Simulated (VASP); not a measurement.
# Cs3GaCl6 (Fm-3m) in VASP: notebook

Cs3GaCl6 is run at these levels: PBEsol; tasks: single point, relaxation of cell and atoms.

Program: VASP 6.6.1. These are calculated values, not measurements. Logs are shortened: lines on timing, memory, paths and dates and some standing lists are left out, and cuts for length are marked.

### Step 1. The cell of the first run

Symmetry: Fm-3m, No. 225, cubic system. Conventional cell: a = 11.064 Å, b = 11.064 Å, c = 11.064 Å, α = 90.00°, β = 90.00°, γ = 90.00°. Cs (site symmetry -43m) has 12 Cl at 3.93 Å and 4 Cs at 4.79 Å and 4 Ga at 4.79 Å within 5.2 Å. Within 4.2 Å of Cs (site symmetry m-3m) lie 6 Cl at 3.17 Å. Ga (site symmetry m-3m) has 6 Cl at 2.36 Å within 3.1 Å. Within 3.2 Å of Cl (site symmetry 4mm) lie 1 Ga at 2.36 Å and 1 Cs at 3.17 Å.

### Step 2. Single point, PBEsol

Input file INCAR:

```
  PREC = Accurate
  ENCUT = 520
  EDIFF = 1E-6
  ISMEAR = 0
  SIGMA = 0.02
  LREAL = F
  LASPH = T
  NELM = 100
  ALGO = Normal
  ISIF = 2
  LWAVE = F
  LCHARG = F
  GGA = PS
  NBANDS = 52
```

Input file KPOINTS:

```
Automatic mesh
0
Gamma
  4 4 4
```

Input file POSCAR:

```
Cs3GaCl6
1.0
    0.0000000000      5.5319423093      5.5319423093
    5.5319423093      0.0000000000      5.5319423093
    5.5319423093      5.5319423093      0.0000000000
Cs Ga Cl
3 1 6
Direct
    0.7500000000      0.7500000000      0.7500000000
    0.2500000000      0.2500000000      0.2500000000
    0.5000000000      0.5000000000      0.5000000000
    0.0000000000      0.0000000000      0.0000000000
    0.7863160592      0.2136839408      0.2136839408
    0.2136839408      0.2136839408      0.7863160592
    0.2136839408      0.7863160592      0.7863160592
    0.2136839408      0.7863160592      0.2136839408
    0.7863160592      0.2136839408      0.7863160592
    0.7863160592      0.7863160592      0.2136839408
```

Potentials or basis: VASP PAW PBE potentials, release 64 (Cs_sv, Ga_d, Cl).

Command:

```sh
$ cat potpaw_PBE.64/Cs_sv/POTCAR potpaw_PBE.64/Ga_d/POTCAR potpaw_PBE.64/Cl/POTCAR > POTCAR
$ mpirun -np 1 vasp_std > vasp.out
```

OUTCAR:

```text
PREC = Accurate
   ENCUT = 520
   EDIFF = 1E-6
   ISMEAR = 0
   LREAL = F
   LASPH = T
   NELM = 100
   ISIF = 2
   GGA = PS

 ion  position               nearest neighbor table
   1  0.750  0.750  0.750-
   2  0.250  0.250  0.250-
   3  0.500  0.500  0.500-
   4  0.000  0.000  0.000-   5 2.36   6 2.36   7 2.36   8 2.36   9 2.36  10 2.36
   5  0.786  0.214  0.214-   4 2.36
   6  0.214  0.214  0.786-   4 2.36
   7  0.214  0.786  0.786-   4 2.36
   8  0.214  0.786  0.214-   4 2.36
   9  0.786  0.214  0.786-   4 2.36
  10  0.786  0.786  0.214-   4 2.36

  LATTYP: Found a face centered cubic cell.
 ALAT       =    11.0638846186

  Lattice vectors:

 A1 = (   0.0000000000,   5.5319423093,   5.5319423093)
 A2 = (   5.5319423093,   0.0000000000,   5.5319423093)
 A3 = (   5.5319423093,   5.5319423093,   0.0000000000)

Analysis of symmetry for initial positions (statically):
=====================================================================
 Subroutine PRICEL returns:
 Original cell was already a primitive cell.

 Routine SETGRP: Setting up the symmetry group for a
 face centered cubic supercell.

 Subroutine GETGRP returns: Found 48 space group operations
 (whereof 48 operations were pure point group operations)
 out of a pool of 48 trial point group operations.

The static configuration has the point symmetry O_h .

Analysis of symmetry for dynamics (positions and initial velocities):
=====================================================================
 Subroutine PRICEL returns:
 Original cell was already a primitive cell.

 Routine SETGRP: Setting up the symmetry group for a
 face centered cubic supercell.

 Subroutine GETGRP returns: Found 48 space group operations
 (whereof 48 operations were pure point group operations)
 out of a pool of 48 trial point group operations.

The dynamic configuration has the point symmetry O_h .

 Subroutine INISYM returns: Found 48 space group operations
 (whereof 48 operations are pure point group operations),
 and found     1 'primitive' translations

----------------------------------------------------------------------------------------

                                     Primitive cell

  volume of cell :     338.5813

[... 86 lines left out ...]
   NELM   =    100;   NELMIN=  2; NELMDL= -5     # of ELM steps
   EDIFF  = 0.1E-05   stopping-criterion for ELM
   LREAL  =      F    real-space projection
[... 7 lines left out ...]
   TEBEG  =    0.0;   TEEND  =   0.0 temperature during run
   PSTRESS=    0.0 pullay stress
   NELECT =      82.0000    total number of electrons
   NUPDOWN=      -1.0000    fix difference up-down
   EMIN   =  10.00;   EMAX   =-10.00  energy-range for DOS
   EFERMI =   0.00;   METHOD = LEGACY
   ISMEAR =     0;   SIGMA  =   0.02  broadening in eV -4-tet -1-fermi 0-gaus
   EFERMI_NEDOS =   21; number of points for ismear=-14 and -15
   IALGO  =     38    algorithm
   IMIX   =      4    mixing-type and parameters
     AMIX     =   0.40;   BMIX     =  1.00
     AMIX_MAG =   1.60;   BMIX_MAG =  1.00
  volume/ion in A,a.u.               =      33.86       228.49
  Fermi-wavevector in a.u.,A,eV,Ry     =   1.020450  1.928371 14.167999  1.041319
  Thomas-Fermi vector in A             =   2.154020
   LORBIT       =      0    0 simple, 1 ext, 2 COOP (PROOUT), +10 PAW based schemes
   GGA     = PS    functional components
   LHFCALC =     F    Hartree Fock is set to
   AEXX    =    0.0000 exact exchange contribution
   IVDW    =     0    specifies the selected vdW correction
   LEPSILON=     F    determine dielectric tensor
   LRPA    =     F    only Hartree local field effects (RPA)
 non-spin polarized calculation
 Gauss-broadening in eV      SIGMA  =   0.02
  energy-cutoff  :      520.00
  volume of cell :      338.58
 maximum number of plane-waves:      9185
 NGX is ok and might be reduce to    60
   NGX = 29   NGY = 29   NGZ = 29

 number of electron      81.9999998 magnetization

 Free energy of the ion-electron system (eV)
  ---------------------------------------------------
  ext. energy  EPLUGINS =         0.00000000
  ---------------------------------------------------
  free energy    TOTEN  =       -34.59457712 eV

  energy without entropy =      -34.59457712  energy(sigma->0) =      -34.59457712

 E-fermi :  -0.4947     XC(G=0):  -8.0076

 val. band max:       -0.6032408708   @ k =   0.0000   0.0000   0.0000
 cond. band min:       3.1370833893   @ k =   0.0000   0.0000   0.0000
 fundamental gap:      3.7403242601
 Fermi energy:        -0.4947209595

 k-point     1 :       0.0000    0.0000    0.0000
  band No.  band energies     occupation
      1     -20.0936      2.00000
      2     -20.0857      2.00000
      3     -19.6027      2.00000
      4     -14.2231      2.00000
      5     -14.2231      2.00000
      6     -14.1782      2.00000
[... 429 lines left out ...]
     51       6.7706      0.00000
     52       7.3718      0.00000

------------------------ aborting loop because EDIFF is reached ----------------------------------------

  FORCE on cell =-STRESS in cart. coord.  units (eV):
  Direction    XX          YY          ZZ          XY          YZ          ZX
  --------------------------------------------------------------------------------------
  -------------------------------------------------------------------------------------
  Total       -0.0004274     -0.0004274     -0.0004274      0.0000000      0.0000000     -0.0000000
  in kB       -0.0020225     -0.0020225     -0.0020225      0.0000000      0.0000000     -0.0000000
  external PRESSURE =      -0.0020225 kB  Pullay stress =       0.0000000 kB

 VOLUME and BASIS-vectors are now :
 -----------------------------------------------------------------------------
  energy-cutoff  :      520.00
  volume of cell :      338.58
      direct lattice vectors                 reciprocal lattice vectors
     0.000000000  5.531942309  5.531942309    -0.090384167  0.090384167  0.090384167
     5.531942309  0.000000000  5.531942309     0.090384167 -0.090384167  0.090384167
     5.531942309  5.531942309  0.000000000     0.090384167  0.090384167 -0.090384167

 POSITION                                       TOTAL-FORCE (eV/Angst)
 -----------------------------------------------------------------------------------
      8.29791      8.29791      8.29791        -0.000000     -0.000000      0.000000
      2.76597      2.76597      2.76597        -0.000000     -0.000000     -0.000000
      5.53194      5.53194      5.53194        -0.000000     -0.000000      0.000000
      0.00000      0.00000      0.00000        -0.000000     -0.000000      0.000000
      2.36417      5.53194      5.53194        -0.010094     -0.000000      0.000000
      5.53194      5.53194      2.36417        -0.000000     -0.000000     -0.010094
      8.69971      5.53194      5.53194         0.010094     -0.000000      0.000000
      5.53194      2.36417      5.53194        -0.000000     -0.010094      0.000000
      5.53194      8.69971      5.53194        -0.000000      0.010094      0.000000
      5.53194      5.53194      8.69971        -0.000000     -0.000000      0.010094
 -----------------------------------------------------------------------------------
    total drift:                               -0.000000     -0.000000     -0.000000

  FREE ENERGIE OF THE ION-ELECTRON SYSTEM (eV)
  ---------------------------------------------------
  free  energy   TOTEN  =       -34.5945771214 eV

  energy  without entropy=      -34.5945771214  energy(sigma->0) =      -34.59457712
```

It took 3.7 min on 1 thread of AMD EPYC 7R43 (Zen 3), shared host; peak memory 0.52 GiB.

Results:

- Free energy: -34.5946 eV
- Pressure: 0.0 GPa
- Largest force: 0.010 eV/Å
- Band gap on the k mesh: 3.74 eV

Forces in eV/Å, atoms in the order of the input:
```
Cs   0.000  0.000  0.000
Cs   0.000  0.000  0.000
Cs   0.000  0.000  0.000
Ga   0.000  0.000  0.000
Cl  -0.010  0.000  0.000
Cl   0.000  0.000 -0.010
Cl   0.010  0.000  0.000
Cl   0.000 -0.010  0.000
Cl   0.000  0.010  0.000
Cl   0.000  0.000  0.010
```

Levels at points of the mesh, in eV from the valence-band top:
| k point | band 38 | band 39 | band 40 | band 41 | band 42 | band 43 | band 44 | band 45 |
| --- | --- | --- | --- | --- | --- | --- | --- | --- |
| (0.00, 0.00, 0.00) | -0.44 | 0.00 | 0.00 | 0.00 | 3.74 | 5.20 | 6.07 | 6.07 |
| (0.50, 0.00, 0.00) | -0.42 | -0.13 | -0.13 | -0.10 | 4.53 | 6.11 | 6.28 | 6.50 |
| (0.50, 0.50, 0.00) | -0.49 | -0.32 | -0.32 | -0.01 | 3.91 | 6.36 | 6.40 | 6.95 |

Caveat: the PAW data sets were made with another functional, which shifts forces and pressure a little; spin-orbit coupling is left out, which moves the levels of the heavy elements. A k mesh can miss the band edges.

### Step 3. Relaxation of cell and atoms, PBEsol

This run uses another cell than the first one, of 36.34 Å³/atom.

Input file INCAR:

```
SYSTEM = Cs3GaCl6
PREC = Accurate
ENCUT = 600
EDIFF = 1E-7
ISMEAR = 0
SIGMA = 0.02
LREAL = .False.
LASPH = .True.
NELM = 100
ALGO = Normal
ISIF = 3
LWAVE = .False.
LCHARG = .False.
GGA = PS
IBRION = 2
NSW = 100
EDIFFG = -0.005
```

Input file KPOINTS:

```
Automatic mesh
0
Gamma
  4 4 4
  0 0 0
```

Input file POSCAR:

```
Cs3GaCl6
1.0
    0.0000000000      5.6638780000      5.6638780000
    5.6638780000      0.0000000000      5.6638780000
    5.6638780000      5.6638780000      0.0000000000
Cs Ga Cl
3 1 6
Direct
    0.7500000000      0.7500000000      0.7500000000
    0.2500000000      0.2500000000      0.2500000000
    0.5000000000      0.5000000000      0.5000000000
    0.0000000000      0.0000000000      0.0000000000
    0.7879470000      0.2120530000      0.2120530000
    0.2120530000      0.2120530000      0.7879470000
    0.2120530000      0.7879470000      0.7879470000
    0.2120530000      0.7879470000      0.2120530000
    0.7879470000      0.2120530000      0.7879470000
    0.7879470000      0.7879470000      0.2120530000
```

Potentials or basis: VASP PAW PBE potentials, release 64 (Cs_sv, Ga_d, Cl).

Command:

```sh
$ cat potpaw_PBE.64/Cs_sv/POTCAR potpaw_PBE.64/Ga_d/POTCAR potpaw_PBE.64/Cl/POTCAR > POTCAR
$ mpirun -np 1 vasp_std > vasp.out
```

It took 24 min on 1 thread of AMD EPYC 7R43 (Zen 3), shared host; peak memory 0.7 GiB.

The run converged. Its results:

```yaml
Free_energy: -34.5974 eV
Relaxed_volume: 33.92 Å³/atom
Relaxed_cell: a = 7.828 Å, b = 7.828 Å, c = 7.828 Å, α = 60.00°, β = 60.00°, γ = 60.00°
Space_group_after_relaxing_to_0.1_Å: Fm-3m (No. 225)
Energy_gained_by_relaxing: 9.2 meV/atom
Ionic_steps: 6
Pressure_after_relaxing: 0.0 GPa
Largest_force_after_relaxing: 0.004 eV/Å
Band_gap_on_the_k_mesh: 3.74 eV
```

Forces in eV/Å, atoms in the order of the input:
```
Cs   0.000  0.000  0.000
Cs   0.000  0.000  0.000
Cs   0.000  0.000  0.000
Ga   0.000  0.000  0.000
Cl   0.004  0.000  0.000
Cl   0.000  0.000  0.004
Cl  -0.004  0.000  0.000
Cl   0.000  0.004  0.000
Cl   0.000 -0.004  0.000
Cl   0.000  0.000 -0.004
```

The path:
| step | energy change (eV) | largest force (eV/Å) | pressure (GPa) | volume (Å³) |
| --- | --- | --- | --- | --- |
| 1 | 0.0000 | 0.1665 | -1.25 | 363.39 |
| 2 | -0.0738 | 0.1248 | -0.29 | 348.69 |
| 3 | -0.0756 | 0.1817 | -0.10 | 346.17 |
| 4 | -0.0844 | 0.1233 | -0.07 | 343.85 |
| 5 | -0.0898 | 0.0560 | 0.05 | 336.97 |
| 6 | -0.0917 | 0.0044 | 0.01 | 339.24 |

Final structure:
```
Cs Ga Cl
1.0
     0.00000    5.53555    5.53555
     5.53555    0.00000    5.53555
     5.53555    5.53555    0.00000
Cs Ga Cl
3 1 6
Direct
  0.75000 0.75000 0.75000
  0.25000 0.25000 0.25000
  0.50000 0.50000 0.50000
  0.00000 0.00000 0.00000
  0.78652 0.21348 0.21348
  0.21348 0.21348 0.78652
  0.21348 0.78652 0.78652
  0.21348 0.78652 0.21348
  0.78652 0.21348 0.78652
  0.78652 0.78652 0.21348
```

Levels at points of the mesh, in eV from the valence-band top:
```csv
k point,band 38,band 39,band 40,band 41,band 42,band 43,band 44,band 45
"(0.00, 0.00, 0.00)",-0.44,0.00,0.00,0.00,3.74,5.20,6.07,6.07
"(0.50, 0.00, 0.00)",-0.42,-0.13,-0.13,-0.10,4.53,6.10,6.27,6.49
"(0.50, 0.50, 0.00)",-0.49,-0.31,-0.31,-0.01,3.91,6.35,6.39,6.94
```

Caveat: the PAW data sets were made with another functional, which shifts forces and pressure a little; spin-orbit coupling is left out, which moves the levels of the heavy elements.

### Step 4. Single point, PBEsol

Input file INCAR:

```
SYSTEM = Cs3GaCl6
  PREC = Accurate
  ENCUT = 520
  EDIFF = 1E-6
  ISMEAR = 0
  SIGMA = 0.05
  LREAL = .False.
  LASPH = .True.
  NELM = 100
  ALGO = Normal
  ISIF = 2
  LWAVE = .False.
  LCHARG = .False.
  GGA = PS
  NBANDS = 52
```

Input file KPOINTS:

```
regular mesh
0
Gamma
  4 4 4
  0 0 0
```

Input file POSCAR:

```
Cs3GaCl6
1.0
    0.0000000000      5.5319423093      5.5319423093
    5.5319423093      0.0000000000      5.5319423093
    5.5319423093      5.5319423093      0.0000000000
Cs Ga Cl
3 1 6
Direct
    0.7500000000      0.7500000000      0.7500000000
    0.2500000000      0.2500000000      0.2500000000
    0.5000000000      0.5000000000      0.5000000000
    0.0000000000      0.0000000000      0.0000000000
    0.7863160592      0.2136839408      0.2136839408
    0.2136839408      0.2136839408      0.7863160592
    0.2136839408      0.7863160592      0.7863160592
    0.2136839408      0.7863160592      0.2136839408
    0.7863160592      0.2136839408      0.7863160592
    0.7863160592      0.7863160592      0.2136839408
```

Command:

```sh
$ cat potpaw_PBE.64/Cs_sv/POTCAR potpaw_PBE.64/Ga_d/POTCAR potpaw_PBE.64/Cl/POTCAR > POTCAR
$ mpirun -np 1 vasp_std > vasp.out
```

It took 3.7 min on 1 thread of AMD EPYC 7R43 (Zen 3), shared host; peak memory 0.52 GiB.

The run converged. Its results:

| Quantity | Value |
| --- | --- |
| Free energy | -34.5946 eV |
| Pressure | 0.0 GPa |
| Largest force | 0.010 eV/Å |
| Band gap on the k mesh | 3.74 eV |

Forces in eV/Å, atoms in the order of the input:
```
Cs   0.000  0.000  0.000
Cs   0.000  0.000  0.000
Cs   0.000  0.000  0.000
Ga   0.000  0.000  0.000
Cl  -0.010  0.000  0.000
Cl   0.000  0.000 -0.010
Cl   0.010  0.000  0.000
Cl   0.000 -0.010  0.000
Cl   0.000  0.010  0.000
Cl   0.000  0.000  0.010
```

Levels at points of the mesh, in eV from the valence-band top:
| k point | band 38 | band 39 | band 40 | band 41 | band 42 | band 43 | band 44 | band 45 |
| --- | --- | --- | --- | --- | --- | --- | --- | --- |
| (0.00, 0.00, 0.00) | -0.44 | 0.00 | 0.00 | 0.00 | 3.74 | 5.20 | 6.07 | 6.07 |
| (0.50, 0.00, 0.00) | -0.42 | -0.13 | -0.13 | -0.10 | 4.53 | 6.11 | 6.28 | 6.50 |
| (0.50, 0.50, 0.00) | -0.49 | -0.32 | -0.32 | -0.01 | 3.91 | 6.36 | 6.40 | 6.95 |

Caveat: the PAW data sets were made with another functional, which shifts forces and pressure a little; spin-orbit coupling is left out, which moves the levels of the heavy elements. A k mesh can miss the band edges.

### Step 5. The runs side by side

| task | cell | cutoff (eV) | smearing | gap on the mesh (eV) | pressure (GPa) | largest force (eV/Å) |
| --- | --- | --- | --- | --- | --- | --- |
| single point | a = 7.823 Å, angles 60.0°, 10 atoms, atomic positions A | 520 | gaussian 0.02 eV | 3.74 | 0.0 | 0.01 |
| relaxation of cell and atoms | relaxed from a = 8.010 Å, angles 60.0°, 10 atoms, atomic positions B | 600 | gaussian 0.02 eV | 3.74 | 0.0 | - |
| single point | a = 7.823 Å, angles 60.0°, 10 atoms, atomic positions A | 520 | gaussian 0.05 eV | 3.74 | 0.0 | 0.01 |

Alike in all rows: level PBEsol; potentials or basis VASP PAW PBE potentials, release 64 (Cs_sv, Ga_d, Cl); no spin polarisation; k mesh 4 × 4 × 4.

Caveats: the PAW data sets were made with another functional, which shifts forces and pressure a little; spin-orbit coupling is left out, which moves the levels of the heavy elements.

Absolute energies hang on the potentials; compare differences alone.
